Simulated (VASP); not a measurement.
# GaSb (I-4m2) in VASP: notebook

The runs below take GaSb through single point, with r2SCAN.

Everything below comes from runs of VASP 6.6.1. Logs are shortened: lines on timing, memory, paths and dates and some standing lists are left out, and cuts for length are marked.

## (1) The cell of the first run

The structure is tetragonal, space group I-4m2 (No. 119). Conventional cell: a = 4.240 Å, b = 4.240 Å, c = 6.223 Å, α = 90.00°, β = 90.00°, γ = 90.00°. Within 3.5 Å of Ga (site symmetry -4m2) lie 4 Sb at 2.63 Å. Within 3.5 Å of Sb (site symmetry -4m2) lie 4 Ga at 2.63 Å.

## (2) Single point, r2SCAN (biaxial strain -2%)

Input file POSCAR:

```
GaSb
1.0
    0.0000000000      2.9978200000      3.1115867448
    2.9978200000      0.0000000000      3.1115867448
    2.9978200000      2.9978200000      0.0000000000
Ga Sb
1 1
Direct
    0.0000000000      0.0000000000      0.0000000000
    0.7500000000      0.7500000000      0.7500000000
```

Input file INCAR.step1:

```
SYSTEM = GaSb
ALGO     = Normal         ! electronic algorithm
EDIFF    = 1E-4           ! SCF threshold, eV
ENCUT    = 520            ! plane-wave cutoff, eV
GGA      = PE             ! functional
ISMEAR   = 0              ! smearing method
LASPH    = .TRUE.         ! aspherical terms in the spheres
LCHARG   = .FALSE.        ! write CHGCAR
LREAL    = .FALSE.        ! projectors in reciprocal space
LUSENCCL = .FALSE.      
LWAVE    = .TRUE.         ! write WAVECAR
NBANDS   = 16             ! bands
NELM     = 60             ! most SCF steps
PREC     = Accurate       ! precision mode
SIGMA    = 0.01           ! smearing width, eV
```

Input file INCAR.step2:

```
SYSTEM = GaSb
ALGO     = Normal         ! electronic algorithm
EDIFF    = 1E-7           ! SCF threshold, eV
ENCUT    = 520            ! plane-wave cutoff, eV
ISIF     = 2              ! what is computed and relaxed
ISMEAR   = 0              ! smearing method
ISTART   = 1            
LASPH    = .TRUE.         ! aspherical terms in the spheres
LCHARG   = .FALSE.        ! write CHGCAR
LMIXTAU  = .TRUE.       
LREAL    = .FALSE.        ! projectors in reciprocal space
LUSENCCL = .FALSE.      
LWAVE    = .FALSE.        ! write WAVECAR
METAGGA  = R2SCAN         ! meta-GGA
NBANDS   = 16             ! bands
NELM     = 60             ! most SCF steps
PREC     = Accurate       ! precision mode
SIGMA    = 0.01           ! smearing width, eV
```

Input file KPOINTS:

```
k-points
0
G
  6 6 6
  0 0 0
```

Potentials or basis: VASP PAW PBE potentials, release 64 (Ga_d, Sb).

Command:

```bash
$ cat potpaw_PBE.64/Ga_d/POTCAR potpaw_PBE.64/Sb/POTCAR > POTCAR
$ cp INCAR.step1 INCAR
$ mpirun -np 1 vasp_std > vasp.out
$ cp INCAR.step2 INCAR
$ mpirun -np 1 vasp_std > vasp.out
```

OUTCAR:

```text
SYSTEM = GaSb
   EDIFF = 1E-7
   ENCUT = 520
   ISIF = 2
   ISMEAR = 0
   ISTART = 1
   LASPH = .TRUE.
   LREAL = .FALSE.
   METAGGA = R2SCAN
   NELM = 60
   PREC = Accurate

 ion  position               nearest neighbor table
   1  0.000  0.000  0.000-   2 2.63   2 2.63   2 2.63   2 2.63
   2  0.750  0.750  0.750-   1 2.63   1 2.63   1 2.63   1 2.63

  LATTYP: Found a body centered tetragonal cell.
 ALAT       =     4.2395577016
 C/A-ratio  =     1.4678827198

  Lattice vectors:

 A1 = (  -2.9978200000,   0.0000000000,   3.1115867448)
 A2 = (   2.9978200000,   0.0000000000,   3.1115867448)
 A3 = (   0.0000000000,   2.9978200000,  -3.1115867448)

Analysis of symmetry for initial positions (statically):
=====================================================================
 Subroutine PRICEL returns:
 Original cell was already a primitive cell.

 Routine SETGRP: Setting up the symmetry group for a
 body centered tetragonal supercell.

 Subroutine GETGRP returns: Found  8 space group operations
 (whereof  8 operations were pure point group operations)
 out of a pool of 16 trial point group operations.

The static configuration has the point symmetry D_2d.

Analysis of symmetry for dynamics (positions and initial velocities):
=====================================================================
 Subroutine PRICEL returns:
 Original cell was already a primitive cell.

 Routine SETGRP: Setting up the symmetry group for a
 body centered tetragonal supercell.

 Subroutine GETGRP returns: Found  8 space group operations
 (whereof  8 operations were pure point group operations)
 out of a pool of 16 trial point group operations.

The dynamic configuration has the point symmetry D_2d.

 Subroutine INISYM returns: Found  8 space group operations
 (whereof  8 operations are pure point group operations),
 and found     1 'primitive' translations

----------------------------------------------------------------------------------------

                                     Primitive cell

  volume of cell :      55.9272

  direct lattice vectors                    reciprocal lattice vectors
     0.000000000  2.997820000  3.111586745    -0.166787866  0.166787866  0.160689719
     2.997820000  0.000000000  3.111586745     0.166787866 -0.166787866  0.160689719
     2.997820000  2.997820000  0.000000000     0.166787866  0.166787866 -0.160689719

  length of vectors
     4.320751882  4.320751882  4.239557702     0.285407726  0.285407726  0.285407726

  position of ions in fractional coordinates (direct lattice)
     0.000000000  0.000000000  0.000000000
     0.750000000  0.750000000  0.750000000

  ion indices of the primitive-cell ions
   primitive index   ion index
                 1           1
                 2           2

----------------------------------------------------------------------------------------

 KPOINTS: k-points

Automatic generation of k-mesh.
 Grid dimensions read from file:
 generate k-points for:    6    6    6

 Generating k-lattice:

  Cartesian coordinates                     Fractional coordinates (reciprocal lattice)
    -0.027797978  0.027797978  0.026781620     0.166666667  0.000000000  0.000000000
     0.027797978 -0.027797978  0.026781620     0.000000000  0.166666667  0.000000000
     0.027797978  0.027797978 -0.026781620     0.000000000  0.000000000  0.166666667

  Length of vectors
     0.047567954  0.047567954  0.047567954

  Shift w.r.t. Gamma in fractional coordinates (k-lattice)
     0.000000000  0.000000000  0.000000000

 Subroutine IBZKPT returns following result:
 ===========================================

 Found     30 irreducible k-points:

 Following reciprocal coordinates:
            Coordinates               Weight
  0.000000  0.000000  0.000000      1.000000
  0.166667  0.000000  0.000000      8.000000
  0.333333  0.000000  0.000000      8.000000
  0.500000  0.000000  0.000000      4.000000
  0.166667  0.166667  0.000000      2.000000
  0.333333  0.166667  0.000000      8.000000
[... 16 lines left out ...]
  0.333333  0.000000  0.333333      4.000000
  0.500000  0.000000  0.333333     16.000000
 [... further k-points ...]
   k-points           NKPTS =     30   k-points in BZ     NKDIM =     30   number of bands    NBANDS=     16
   number of dos      NEDOS =    301   number of ions     NIONS =      2
   total plane-waves  NPLWV =  32768
   dimension x,y,z NGX =    32 NGY =   32 NGZ =   32
   dimension x,y,z NGXF=    64 NGYF=   64 NGZF=   64
   ions per type =               1   1
   NGX,Y,Z   is equivalent  to a cutoff of  12.31, 12.31, 12.55 a.u.
   NGXF,Y,Z  is equivalent  to a cutoff of  24.62, 24.62, 25.10 a.u.
 SYSTEM =  GaSb
   PREC   = accura    normal or accurate (medium, high low for compatibility)
   ISTART =      1    job   : 0-new  1-cont  2-samecut
   ICHARG =      0    charge: 1-file 2-atom 10-const
   ISPIN  =      1    spin polarized calculation?
   LNONCOLLINEAR =      F non collinear calculations
   LSORBIT =      F    spin-orbit coupling
   LASPH  =      T    aspherical Exc in radial PAW
   ENCUT  =  520.0 eV  38.22 Ry    6.18 a.u.   8.03  8.03  7.88*2*pi/ulx,y,z
   NELM   =     60;   NELMIN=  2; NELMDL=  0     # of ELM steps
   EDIFF  = 0.1E-06   stopping-criterion for ELM
   LREAL  =      F    real-space projection
   EDIFFG = 0.1E-05   stopping-criterion for IOM
   NSW    =      0    number of steps for IOM
   IBRION =     -1    ionic relax: 0-MD 1-quasi-New 2-CG
   NFREE  =      0    steps in history (QN), initial steepest desc. (CG)
   ISIF   =      2    stress and relaxation
   ISYM   =      2    0-nonsym 1-usesym 2-fastsym
   POTIM  = 0.5000    time-step for ionic-motion
   TEBEG  =    0.0;   TEEND  =   0.0 temperature during run
   PSTRESS=    0.0 pullay stress
   NELECT =      18.0000    total number of electrons
   NUPDOWN=      -1.0000    fix difference up-down
   EMIN   =  10.00;   EMAX   =-10.00  energy-range for DOS
   EFERMI =   0.00;   METHOD = LEGACY
   ISMEAR =     0;   SIGMA  =   0.01  broadening in eV -4-tet -1-fermi 0-gaus
   EFERMI_NEDOS =   21; number of points for ismear=-14 and -15
   IALGO  =     38    algorithm
   IMIX   =      4    mixing-type and parameters
     AMIX     =   0.40;   BMIX     =  1.00
     AMIX_MAG =   1.60;   BMIX_MAG =  1.00
  volume/ion in A,a.u.               =      27.96       188.71
  Fermi-wavevector in a.u.,A,eV,Ry     =   1.121910  2.120102 17.125407  1.258682
  Thomas-Fermi vector in A             =   2.258567
   LORBIT       =      0    0 simple, 1 ext, 2 COOP (PROOUT), +10 PAW based schemes
   METAGGA = R2SCAN    functional components
   LHFCALC =     F    Hartree Fock is set to
   AEXX    =    0.0000 exact exchange contribution
   IVDW    =     0    specifies the selected vdW correction
   LEPSILON=     F    determine dielectric tensor
   LRPA    =     F    only Hartree local field effects (RPA)
 non-spin polarized calculation
 Gauss-broadening in eV      SIGMA  =   0.01
  energy-cutoff  :      520.00
  volume of cell :       55.93
 maximum number of plane-waves:      1521
   NGX = 17   NGY = 17   NGZ = 15

 number of electron      17.9999993 magnetization

 Free energy of the ion-electron system (eV)
  ---------------------------------------------------
  ext. energy  EPLUGINS =         0.00000000
  ---------------------------------------------------
  free energy    TOTEN  =       -37.56070928 eV

  energy without entropy =      -37.56070928  energy(sigma->0) =      -37.56070928

 E-fermi :   5.0632     XC(G=0):  -9.8281

 val. band max:        5.0177546357   @ k =   0.0000   0.0000   0.0000
 cond. band min:       5.5529746957   @ k =   0.0000   0.0000   0.0000
 fundamental gap:      0.5352200600
 Fermi energy:         5.0632251550

 k-point     1 :       0.0000    0.0000    0.0000
  band No.  band energies     occupation
      1     -10.6207      2.00000
      2     -10.6160      2.00000
      3     -10.6160      2.00000
      4     -10.5592      2.00000
      5     -10.5554      2.00000
      6      -7.1641      2.00000
[... 8 lines left out ...]
     15      13.6380      0.00000
     16      14.3170      0.00000

 k-point     2 :       0.1667    0.0000    0.0000
  band No.  band energies     occupation
      1     -10.6263      2.00000
      2     -10.6152      2.00000
      3     -10.6124      2.00000
      4     -10.5598      2.00000
      5     -10.5555      2.00000
      6      -6.8575      2.00000
[... 8 lines left out ...]
     15      12.8472      0.00000
     16      13.1769      0.00000

 k-point     3 :       0.3333    0.0000    0.0000
  band No.  band energies     occupation
      1     -10.6425      2.00000
      2     -10.6090      2.00000
      3     -10.6060      2.00000
      4     -10.5602      2.00000
      5     -10.5548      2.00000
      6      -6.0358      2.00000
[... 8 lines left out ...]
     15      13.5298      0.00000
     16      13.6405      0.00000

 k-point     4 :       0.5000    0.0000    0.0000
  band No.  band energies     occupation
      1     -10.6504      2.00000
      2     -10.6063      2.00000
      3     -10.6033      2.00000
      4     -10.5599      2.00000
      5     -10.5539      2.00000
      6      -5.3787      2.00000
[... 8 lines left out ...]
     15      15.3687      0.00000
     16      15.7288      0.00000

 k-point     5 :       0.1667    0.1667    0.0000
  band No.  band energies     occupation
      1     -10.6345      2.00000
      2     -10.6091      2.00000
      3     -10.6090      2.00000
      4     -10.5582      2.00000
      5     -10.5575      2.00000
      6      -6.7695      2.00000
[... 8 lines left out ...]
     15      13.0071      0.00000
     16      14.6762      0.00000

 k-point     6 :       0.3333    0.1667    0.0000
  band No.  band energies     occupation
      1     -10.6464      2.00000
      2     -10.6045      2.00000
      3     -10.6023      2.00000
      4     -10.5589      2.00000
      5     -10.5580      2.00000
      6      -6.1141      2.00000
[... 8 lines left out ...]
     15      14.2438      0.00000
     16      14.6984      0.00000
[... 267 lines left out ...]
 k-point    21 :      -0.1667    0.3333    0.1667
  band No.  band energies     occupation
      1     -10.6558      2.00000
      2     -10.6004      2.00000
      3     -10.5973      2.00000
      4     -10.5654      2.00000
      5     -10.5538      2.00000
      6      -5.3070      2.00000
[... 8 lines left out ...]
     15      14.9067      0.00000
     16      16.5978      0.00000

 k-point    22 :      -0.3333    0.5000    0.1667
  band No.  band energies     occupation
      1     -10.6642      2.00000
      2     -10.5945      2.00000
      3     -10.5897      2.00000
      4     -10.5632      2.00000
      5     -10.5579      2.00000
      6      -4.4768      2.00000
[... 8 lines left out ...]
     15      15.5346      0.00000
     16      16.9757      0.00000

 k-point    23 :       0.3333    0.0000    0.3333
  band No.  band energies     occupation
      1     -10.6582      2.00000
      2     -10.5974      2.00000
      3     -10.5956      2.00000
      4     -10.5694      2.00000
      5     -10.5518      2.00000
      6      -5.5678      2.00000
[... 8 lines left out ...]
     15      15.4335      0.00000
     16      16.4652      0.00000

 k-point    24 :       0.5000    0.0000    0.3333
  band No.  band energies     occupation
      1     -10.6643      2.00000
      2     -10.5942      2.00000
      3     -10.5923      2.00000
      4     -10.5699      2.00000
      5     -10.5520      2.00000
      6      -4.7734      2.00000
[... 8 lines left out ...]
     15      15.9748      0.00000
     16      16.6062      0.00000

 [... further k-points ...]

------------------------ aborting loop because EDIFF is reached ----------------------------------------

  FORCE on cell =-STRESS in cart. coord.  units (eV):
  Direction    XX          YY          ZZ          XY          YZ          ZX
  --------------------------------------------------------------------------------------
  -------------------------------------------------------------------------------------
  Total        0.8753423      0.8753423      0.1720983      0.0000000      0.0000000      0.0000000
  in kB       25.0764183     25.0764183      4.9301945      0.0000000      0.0000000      0.0000000
  external PRESSURE =      18.3610103 kB  Pullay stress =       0.0000000 kB

 VOLUME and BASIS-vectors are now :
 -----------------------------------------------------------------------------
  energy-cutoff  :      520.00
  volume of cell :       55.93
      direct lattice vectors                 reciprocal lattice vectors
     0.000000000  2.997820000  3.111586745    -0.166787866  0.166787866  0.160689719
     2.997820000  0.000000000  3.111586745     0.166787866 -0.166787866  0.160689719
     2.997820000  2.997820000  0.000000000     0.166787866  0.166787866 -0.160689719

 POSITION                                       TOTAL-FORCE (eV/Angst)
 -----------------------------------------------------------------------------------
      0.00000      0.00000      0.00000         0.000000      0.000000      0.000000
      4.49673      4.49673      4.66738        -0.000000     -0.000000     -0.000000
 -----------------------------------------------------------------------------------
    total drift:                               -0.000005     -0.000005      0.000015

  FREE ENERGIE OF THE ION-ELECTRON SYSTEM (eV)
  ---------------------------------------------------
  free  energy   TOTEN  =       -37.5607092829 eV

  energy  without entropy=      -37.5607092829  energy(sigma->0) =      -37.56070928
```

Wall time 83 s (1 × NVIDIA H100 80GB with 1 thread of AMD EPYC 7R13 (Zen 3), shared host); peak memory 1.2 GiB.

Results:

- Free energy: -37.5607 eV
- Pressure: 1.8 GPa
- Band gap on the k mesh: 0.54 eV, direct

Caveat: the cell differs from its parent crystal (biaxial strain -2%); the PAW data sets were made with another functional, which shifts forces and pressure a little; spin-orbit coupling is left out, which moves the levels of the heavy elements.

## (3) Single point, r2SCAN (biaxial strain -1%)

Input file POSCAR:

```
GaSb
1.0
    0.0000000000      3.0284100000      3.0853920762
    3.0284100000      0.0000000000      3.0853920762
    3.0284100000      3.0284100000      0.0000000000
Ga Sb
1 1
Direct
    0.0000000000      0.0000000000      0.0000000000
    0.7500000000      0.7500000000      0.7500000000
```

Input file INCAR.step1:

```
SYSTEM = GaSb
PREC = Accurate
ENCUT = 520
ISMEAR = 0
SIGMA = 0.01
LREAL = .FALSE.
LASPH = .TRUE.
NELM = 60
NBANDS = 16
GGA = PE
ALGO = Normal
EDIFF = 1E-4
LWAVE = .TRUE.
LCHARG = .FALSE.
LUSENCCL = .FALSE.
```

Input file INCAR.step2:

```
SYSTEM = GaSb
PREC = Accurate
ENCUT = 520
EDIFF = 1E-6
ISMEAR = 0
SIGMA = 0.01
LREAL = .FALSE.
LASPH = .TRUE.
NELM = 60
ALGO = Normal
ISIF = 2
LWAVE = .FALSE.
LCHARG = .FALSE.
METAGGA = R2SCAN
LMIXTAU = .TRUE.
NBANDS = 16
ISTART = 1
LUSENCCL = .FALSE.
```

Input file KPOINTS:

```
regular mesh
0
G
  6 6 6
  0 0 0
```

Potentials or basis: VASP PAW PBE potentials, release 64 (Ga_d, Sb).

Command:

```bash
$ cat potpaw_PBE.64/Ga_d/POTCAR potpaw_PBE.64/Sb/POTCAR > POTCAR
$ cp INCAR.step1 INCAR
$ mpirun -np 1 vasp_std > vasp.out
$ cp INCAR.step2 INCAR
$ mpirun -np 1 vasp_std > vasp.out
```

It took 82 s on 1 × NVIDIA H100 80GB with 1 thread of AMD EPYC 7R13 (Zen 3), shared host; peak memory 1.2 GiB.

It converged, with:

```yaml
Free_energy: -37.5732 eV
Pressure: 1.1 GPa
Band_gap_on_the_k_mesh: 0.49 eV, direct
```

Stress tensor (GPa, compression positive):
```
1.45 0.00 0.00
0.00 1.45 0.00
0.00 0.00 0.49
```

Levels at points of the mesh, in eV from the valence-band top:
```
           k point  band 5  band 6  band 7  band 8  band 9  band 10  band 11  band 12  band 13  band 14
(0.00, 0.00, 0.00)  -15.51  -12.05   -0.12    0.00    0.00     0.49     2.91     2.91     2.98     6.33
(0.50, 0.00, 0.00)  -15.51  -10.30   -6.68   -1.35   -1.20     0.66     3.93     4.02     6.88     9.99
(0.50, 0.50, 0.00)  -15.51   -9.44   -7.21   -2.70   -2.70     1.17     1.50     9.29     9.29    10.81
(0.50, 0.00, 0.50)  -15.50   -9.37   -7.12   -2.83   -2.81     1.01     1.37     9.28     9.29    10.84
```

Caveat: the cell differs from its parent crystal (biaxial strain -1%); the PAW data sets were made with another functional, which shifts forces and pressure a little; spin-orbit coupling is left out, which moves the levels of the heavy elements. A k mesh can miss the band edges.
